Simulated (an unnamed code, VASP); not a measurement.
# Cross-check of CuI between VASP and the unnamed code, part 2 of 2

Aim: how closely do two programs agree when they are given the same cell, functional and k mesh? The structure shown comes from an earlier run, which isn't shown and may have moved the atoms alone.

VASP 6.6.1 and the unnamed code.

So far: Set-up; the unnamed code: elastic constants, PBEsol.

### 3. VASP: elastic constants, PBEsol

Level of this step: PBEsol; plane waves and PAW (Cu, I) (VASP).

The same cell, functional, mesh and smearing now go to VASP, with its own data sets.

Lines of VASP's logs that name or quote its potential files are left out.

Input file INCAR:

```
SYSTEM = CuI
PREC = Accurate
ENCUT = 600
EDIFF = 1E-08
NELM = 120
ISMEAR = -1
SIGMA = 1
LREAL = .FALSE.
ALGO = Normal
GGA = PS
NBANDS = 15
LASPH = .TRUE.
LORBIT = 11
LWAVE = .FALSE.
LCHARG = .FALSE.
ISIF = 3
IBRION = 6
NFREE = 2
POTIM = 0.015
NSW = 1
GGA_COMPAT = .FALSE.
KPAR = 2
```

Input file POSCAR:

```
CuI
1.0
    0.0000000000      3.0912668213      3.0912668213
    3.0912668213      0.0000000000      3.0912668213
    3.0912668213      3.0912668213      0.0000000000
Cu I
1 1
Direct
    0.2500000000      0.2500000000      0.2500000000
    0.0000000000      0.0000000000      0.0000000000
```

Input file KPOINTS:

```
Automatic mesh
0
Gamma
8 8 8
0 0 0
```

Potentials, in the order of the species: Cu and I (PBE family, release 64).

Started as:

```console
mpirun -np 2 vasp_std
```

Numbers of over 12 decimals in the logs are rounded to 6 here.

What it wrote:

```text
[banner, memory and clock lines left out]
running    2 mpi-ranks, on    1 nodes
 distrk:  each k-point on    1 cores,    2 groups
 distr:  one band on    1 cores,    1 groups

 POSCAR found type information on POSCAR CuI
 POSCAR found :  2 types and       2 ions
|                                                                             |
|               ----> ADVICE to this user running VASP <----                  |
|                                                                             |
|     You enforced a specific xc type in the INCAR file but a different       |
|     [... a line on the potential file left out ...]
|     I HOPE YOU KNOW WHAT YOU ARE DOING!                                     |
|                                                                             |

 LDA part: xc-table for (Slater+PW92), standard interpolation
 POSCAR, INCAR and KPOINTS ok, starting setup
 FFT: planning ... GRIDC
 FFT: planning ... GRID_SOFT
 FFT: planning ... GRID
 WAVECAR not read
 entering main loop
       N       E                     dE             d eps       ncg     rms          rms(c)
DAV:   1     0.948829372174E+02    0.94883E+02   -0.82095E+03   870   0.140E+03
DAV:   2    -0.168188172122E+01   -0.96565E+02   -0.89458E+02   919   0.244E+02
DAV:   3    -0.815979841106E+01   -0.64779E+01   -0.62936E+01  1136   0.659E+01
DAV:   4    -0.835065914442E+01   -0.19086E+00   -0.19062E+00  1047   0.107E+01
DAV:   5    -0.835991976162E+01   -0.92606E-02   -0.92601E-02  1279   0.269E+00    0.148E+01
DAV:   6    -0.930743338909E+01   -0.94751E+00   -0.26156E+01   870   0.122E+02    0.900E+00
DAV:   7    -0.729515470396E+01    0.20123E+01   -0.62252E+00  1059   0.741E+01    0.193E+00
DAV:   8    -0.731487406108E+01   -0.19719E-01   -0.57830E-01  1331   0.175E+01    0.229E+00
DAV:   9    -0.729392261675E+01    0.20951E-01   -0.86180E-02  1259   0.774E+00    0.666E-01
DAV:  10    -0.729460779595E+01   -0.68518E-03   -0.32062E-03  1323   0.823E-01    0.655E-01
DAV:  11    -0.729409199461E+01    0.51580E-03   -0.31565E-04  1196   0.576E-01    0.286E-01
DAV:  12    -0.729367950948E+01    0.41249E-03   -0.15268E-03  1130   0.125E+00    0.589E-02
DAV:  13    -0.729370020644E+01   -0.20697E-04   -0.23628E-04   940   0.103E-01    0.434E-02
DAV:  14    -0.729369995650E+01    0.24993E-06   -0.69863E-06  1431   0.440E-02    0.145E-02
DAV:  15    -0.729369891522E+01    0.10413E-05   -0.25247E-06  1266   0.371E-02    0.138E-03
DAV:  16    -0.729369891967E+01   -0.44477E-08   -0.23864E-07  1396   0.499E-03    0.233E-03
DAV:  17    -0.729369894304E+01   -0.23375E-07   -0.53889E-08  1115   0.649E-03    0.856E-04
DAV:  18    -0.729369897542E+01   -0.32377E-07   -0.12731E-08   659   0.100E-03    0.807E-04
DAV:  19    -0.729369897803E+01   -0.26114E-08   -0.58362E-09   561   0.177E-03
   1 F= -.72936990E+01 E0= -.56778628E+01  d E =-.323167E+01
[... from here on, the cycles between the ionic steps are left out ...]
   2 F= -.72927193E+01 E0= -.56541264E+01  d E =-.327719E+01
  11 F= -.72929394E+01 E0= -.56770369E+01  d E =-.323181E+01
  12 F= -.72929382E+01 E0= -.56770355E+01  d E =-.323181E+01
  13 F= -.72929394E+01 E0= -.56770365E+01  d E =-.323181E+01
  14 F= -.72934615E+01 E0= -.56776675E+01  d E =-.323159E+01
  15 F= -.72934614E+01 E0= -.56776687E+01  d E =-.323159E+01
  16 F= -.72934610E+01 E0= -.56776664E+01  d E =-.323159E+01
 Finite differences progress:
  Degree of freedom:   8/  8
  Displacement:        1/  2
  Total:              15/ 16
 bond charge predicted
       N       E                     dE             d eps       ncg     rms          rms(c)
DAV:   1    -0.729169899912E+01    0.17620E-02   -0.33106E-01  2871   0.290E+00    0.135E-01
DAV:   2    -0.729341979327E+01   -0.17208E-02   -0.17989E-02  3603   0.956E-01    0.408E-02
DAV:   3    -0.729346078256E+01   -0.40989E-04   -0.48932E-04  4030   0.170E-01    0.271E-02
DAV:   4    -0.729346141928E+01   -0.63672E-06   -0.30863E-05  4345   0.102E-01    0.137E-02
DAV:   5    -0.729346114612E+01    0.27316E-06   -0.11958E-05  3840   0.979E-02    0.670E-03
DAV:   6    -0.729346096625E+01    0.17986E-06   -0.16018E-06  4271   0.330E-02    0.506E-03
DAV:   7    -0.729346096674E+01   -0.48544E-09   -0.34505E-07  3529   0.363E-03    0.202E-03
DAV:   8    -0.729346097057E+01   -0.38324E-08   -0.96561E-08  3529   0.215E-03
  17 F= -.72934610E+01 E0= -.56776596E+01  d E =-.323160E+01
 Finite differences progress:
  Degree of freedom:   8/  8
  Displacement:        2/  2
  Total:              16/ 16
```

OUTCAR, selected parts (step 3):

```text
ion  position               nearest neighbor table
   1  0.250  0.250  0.250-   2 2.68   2 2.68   2 2.68   2 2.68
   2  0.000  0.000  0.000-   1 2.68   1 2.68   1 2.68   1 2.68

  LATTYP: Found a face centered cubic cell.
 ALAT       =     6.1825336426

 Subroutine GETGRP returns: Found 24 space group operations
 (whereof 24 operations were pure point group operations)

The static configuration has the point symmetry T_d .

 Found     29 irreducible k-points:

   k-points           NKPTS =     29   k-points in BZ     NKDIM =     29   number of bands    NBANDS=     15

   dimension x,y,z NGX =    36 NGY =   36 NGZ =   36
   dimension x,y,z NGXF=    72 NGYF=   72 NGZF=   72

   ENCUT  =  600.0 eV  44.10 Ry    6.64 a.u.   8.73  8.73  8.73*2*pi/ulx,y,z

   NELECT =      18.0000    total number of electrons

 k-points in reciprocal lattice and weights: Automatic mesh
   0.00000000  0.00000000  0.00000000       0.002
   0.12500000  0.00000000  0.00000000       0.016
   0.25000000  0.00000000  0.00000000       0.016
   0.37500000  0.00000000  0.00000000       0.016
   0.50000000  0.00000000  0.00000000       0.008
   0.12500000  0.12500000  0.00000000       0.012
   0.25000000  0.12500000  0.00000000       0.047
   0.37500000  0.12500000  0.00000000       0.047
   0.50000000  0.12500000  0.00000000       0.047
[...]
-0.37500000  0.50000000  0.12500000       0.023
  -0.25000000  0.50000000  0.25000000       0.012

 average (electrostatic) potential at core
       1 -67.2621       2 -92.7400

 E-fermi :   4.7858

 k-point     1 :       0.0000    0.0000    0.0000
  band No.  band energies     occupation
    ...
      6       1.0566      1.95310
      7       3.0812      1.69226
      8       3.0848      1.69131
      9       3.0878      1.69053
     10       4.3927      1.19404
     11       8.4282      0.05104
     12       8.4324      0.05083
     13       8.4376      0.05058
     14      11.4590      0.00253
     15      13.0427      0.00052

 k-point     2 :       0.1250    0.0000    0.0000
  band No.  band energies     occupation
    ...
      6       1.0531      1.95326
      7       2.4092      1.83005
      8       2.9780      1.71817
      9       2.9788      1.71799
     10       5.0900      0.84906
     11       8.2810      0.05890
     12       8.6248      0.04212
     13       8.6386      0.04156
     14      12.2292      0.00117
     15      12.4122      0.00097

 k-point     3 :       0.2500    0.0000    0.0000
  band No.  band energies     occupation
    ...
      6       1.0526      1.95328
      7       1.6644      1.91553
      8       2.7355      1.77195
      9       2.7423      1.77057
     10       5.5972      0.61518
     11       8.8153      0.03494
     12       8.9242      0.03140
     13       8.9563      0.03042
     14      12.2033      0.00120
     15      12.2133      0.00119

  Total        0.0089774      0.0097830      0.0097830      0.0000000     -0.0482310      0.0000000
  in kB        0.2434575      0.2653038      0.2653038      0.0000000     -1.3079693      0.0000000
  external PRESSURE =       0.2580217 kB  Pullay stress =       0.0000000 kB

  energy-cutoff  :      600.00
  volume of cell :       59.08
      direct lattice vectors                 reciprocal lattice vectors
     0.000000000  3.091266821  3.091266821    -0.161745986  0.161745986  0.161745986
     3.091266821  0.000000000  3.091266821     0.161745986 -0.161745986  0.161745986
     3.091266821  3.091266821  0.000000000     0.161745986  0.161745986 -0.161745986

 POSITION                                       TOTAL-FORCE (eV/Angst)
 -----------------------------------------------------------------------------------
      1.54563      1.54563      1.54563        -0.031718      0.000000      0.000000
     -0.01500      0.00000      0.00000         0.031718      0.000000      0.000000
 -----------------------------------------------------------------------------------
    total drift:                                0.000054     -0.000000     -0.000000

  FREE ENERGIE OF THE ION-ELECTRON SYSTEM (eV)
  ---------------------------------------------------
  free  energy   TOTEN  =        -7.2934609706 eV

  energy  without entropy=       -4.0618581492  energy(sigma->0) =       -5.67765956

  SYMMETRIZED ELASTIC MODULI (kBar)
 Direction    XX          YY          ZZ          XY          YZ          ZX
 --------------------------------------------------------------------------------
 XX         275.5957    232.7317    232.7317     -0.0000     -0.0000     -0.0000
 YY         232.7317    275.5957    232.7317     -0.0000     -0.0000      0.0000
 ZZ         232.7317    232.7317    275.5957      0.0000     -0.0000      0.0000
 XY          -0.0000     -0.0000      0.0000    184.3276      0.0000      0.0000
 YZ          -0.0000     -0.0000     -0.0000      0.0000    184.3276      0.0000
 ZX          -0.0000      0.0000      0.0000      0.0000      0.0000    184.3276
 --------------------------------------------------------------------------------

 Eigenvectors and eigenvalues of the dynamical matrix
 ----------------------------------------------------

   1 f  =    3.492919 THz    21.946656 2PiTHz  116.511232 cm-1    14.445545 meV
             X         Y         Z           dx          dy          dz
      1.545633  1.545633  1.545633    -0.752027   -0.315684    0.000000
      0.000000  0.000000  0.000000     0.533519    0.223959   -0.000000

   2 f  =    3.492919 THz    21.946656 2PiTHz  116.511232 cm-1    14.445545 meV
             X         Y         Z           dx          dy          dz
      1.545633  1.545633  1.545633    -0.315684    0.752027   -0.000000
      0.000000  0.000000  0.000000     0.223959   -0.533519    0.000000

   3 f  =    3.492919 THz    21.946656 2PiTHz  116.511232 cm-1    14.445545 meV
             X         Y         Z           dx          dy          dz
      1.545633  1.545633  1.545633     0.000000    0.000000    0.815598
      0.000000  0.000000  0.000000     0.000000   -0.000000   -0.578619

   4 f/i=    0.004211 THz     0.026456 2PiTHz    0.140448 cm-1     0.017413 meV
             X         Y         Z           dx          dy          dz
      1.545633  1.545633  1.545633     0.578084   -0.024849    0.000718
      0.000000  0.000000  0.000000     0.814845   -0.035026    0.001012

   5 f/i=    0.004211 THz     0.026456 2PiTHz    0.140448 cm-1     0.017413 meV
             X         Y         Z           dx          dy          dz
      1.545633  1.545633  1.545633    -0.004556   -0.122321   -0.565523
      0.000000  0.000000  0.000000    -0.006422   -0.172418   -0.797139

   6 f/i=    0.004211 THz     0.026456 2PiTHz    0.140448 cm-1     0.017413 meV
             X         Y         Z           dx          dy          dz
      1.545633  1.545633  1.545633    -0.024438   -0.564995    0.122403
      0.000000  0.000000  0.000000    -0.034447   -0.796395    0.172535

 ELASTIC MODULI CONTR FROM IONIC RELAXATION (kBar)
 Direction    XX          YY          ZZ          XY          YZ          ZX
 --------------------------------------------------------------------------------
 XX          -0.0000     -0.0000     -0.0000     -0.0000     -0.0000      0.0000
 YY          -0.0000     -0.0000     -0.0000     -0.0000     -0.0000     -0.0000
 ZZ          -0.0000     -0.0000     -0.0000     -0.0000     -0.0000      0.0000
 XY          -0.0000     -0.0000     -0.0000   -133.0566      0.0000      0.0000
 YZ          -0.0000     -0.0000     -0.0000      0.0000   -133.0566      0.0000
 ZX           0.0000     -0.0000      0.0000      0.0000      0.0000   -133.0566
 --------------------------------------------------------------------------------

 TOTAL ELASTIC MODULI (kBar)
 Direction    XX          YY          ZZ          XY          YZ          ZX
 --------------------------------------------------------------------------------
 XX         275.5957    232.7317    232.7317     -0.0000     -0.0000     -0.0000
 YY         232.7317    275.5957    232.7317     -0.0000     -0.0000     -0.0000
 ZZ         232.7317    232.7317    275.5957     -0.0000     -0.0000      0.0000
 XY          -0.0000     -0.0000     -0.0000     51.2710      0.0000      0.0000
 YZ          -0.0000     -0.0000     -0.0000      0.0000     51.2710      0.0000
 ZX          -0.0000     -0.0000      0.0000      0.0000      0.0000     51.2710
 --------------------------------------------------------------------------------

 total charge
# of ion       s       p       d       tot
------------------------------------------
    1        0.396   0.251   9.156   9.804
    2        1.513   2.685   0.061   4.259
--------------------------------------------------
tot          1.910   2.935   9.218  14.063

[... 3 further parts left out ...]
```

Levels, forces or a CONTCAR printed for this step are those of its last displaced cell, not of the structure at rest.

### 4. Side by side

Known differences besides the potentials themselves: the data sets hold 36 valence electrons in the unnamed code (on its default PAW (the set named soft_2) files) and 18 in VASP; the cutoff is 420 eV in the unnamed code and 600 eV in VASP; the unnamed code makes its cores anew for this functional, VASP keeps those of its PBE data sets; VASP takes each elastic constant from one size of strain, the unnamed code from those that its log lists. Total energies have different zeros and are not compared.

Compared:

```csv
quantity,unnamed code,VASP,difference
C11 (GPa),27.7,27.6,+0.36 %
C22 (GPa),27.7,27.6,+0.36 %
C33 (GPa),27.7,27.6,+0.36 %
C12 (GPa),23.1,23.3,-0.52 %
C13 (GPa),23.1,23.3,-0.52 %
C23 (GPa),23.1,23.3,-0.52 %
C44 (GPa),5.2,5.1,+0.81 %
C55 (GPa),5.2,5.1,+0.81 %
C66 (GPa),5.2,5.1,+0.81 %
```

Our record labels this cell a metal in the unnamed code alone; each run is judged by its own test, so with a small gap or wide smearing the label says little about the levels.

### 5. Outcome

| Quantity | Value |
| --- | --- |
| difference in C44 (elastic constants, PBEsol) | 0.81 % |

In words: The difference in C44 is 0.81 % (elastic constants, PBEsol), within the 5 % picked in this series as the mark of a large difference. The data sets hold unlike numbers of valence electrons (36 in the unnamed code and 18 in VASP), so part of the differences may come from the potentials. How closely two codes agree says nothing of how well the functional describes the real material.

[Lines on the potential files, build, host, timing and source positions are cut from VASP's logs without a mark.]

[Logs are printed without paths, hosts, clocks, repeated set-up lines and the standing remarks that a program may print on its own settings, such as how far it seeks lower states.]

[Hosts, paths, dates, database ids (printed as entryN), source tags and the programs' standing remarks are cut or masked in the printed files.]

[VASP runs that did not converge can be left out without a line of their own.]
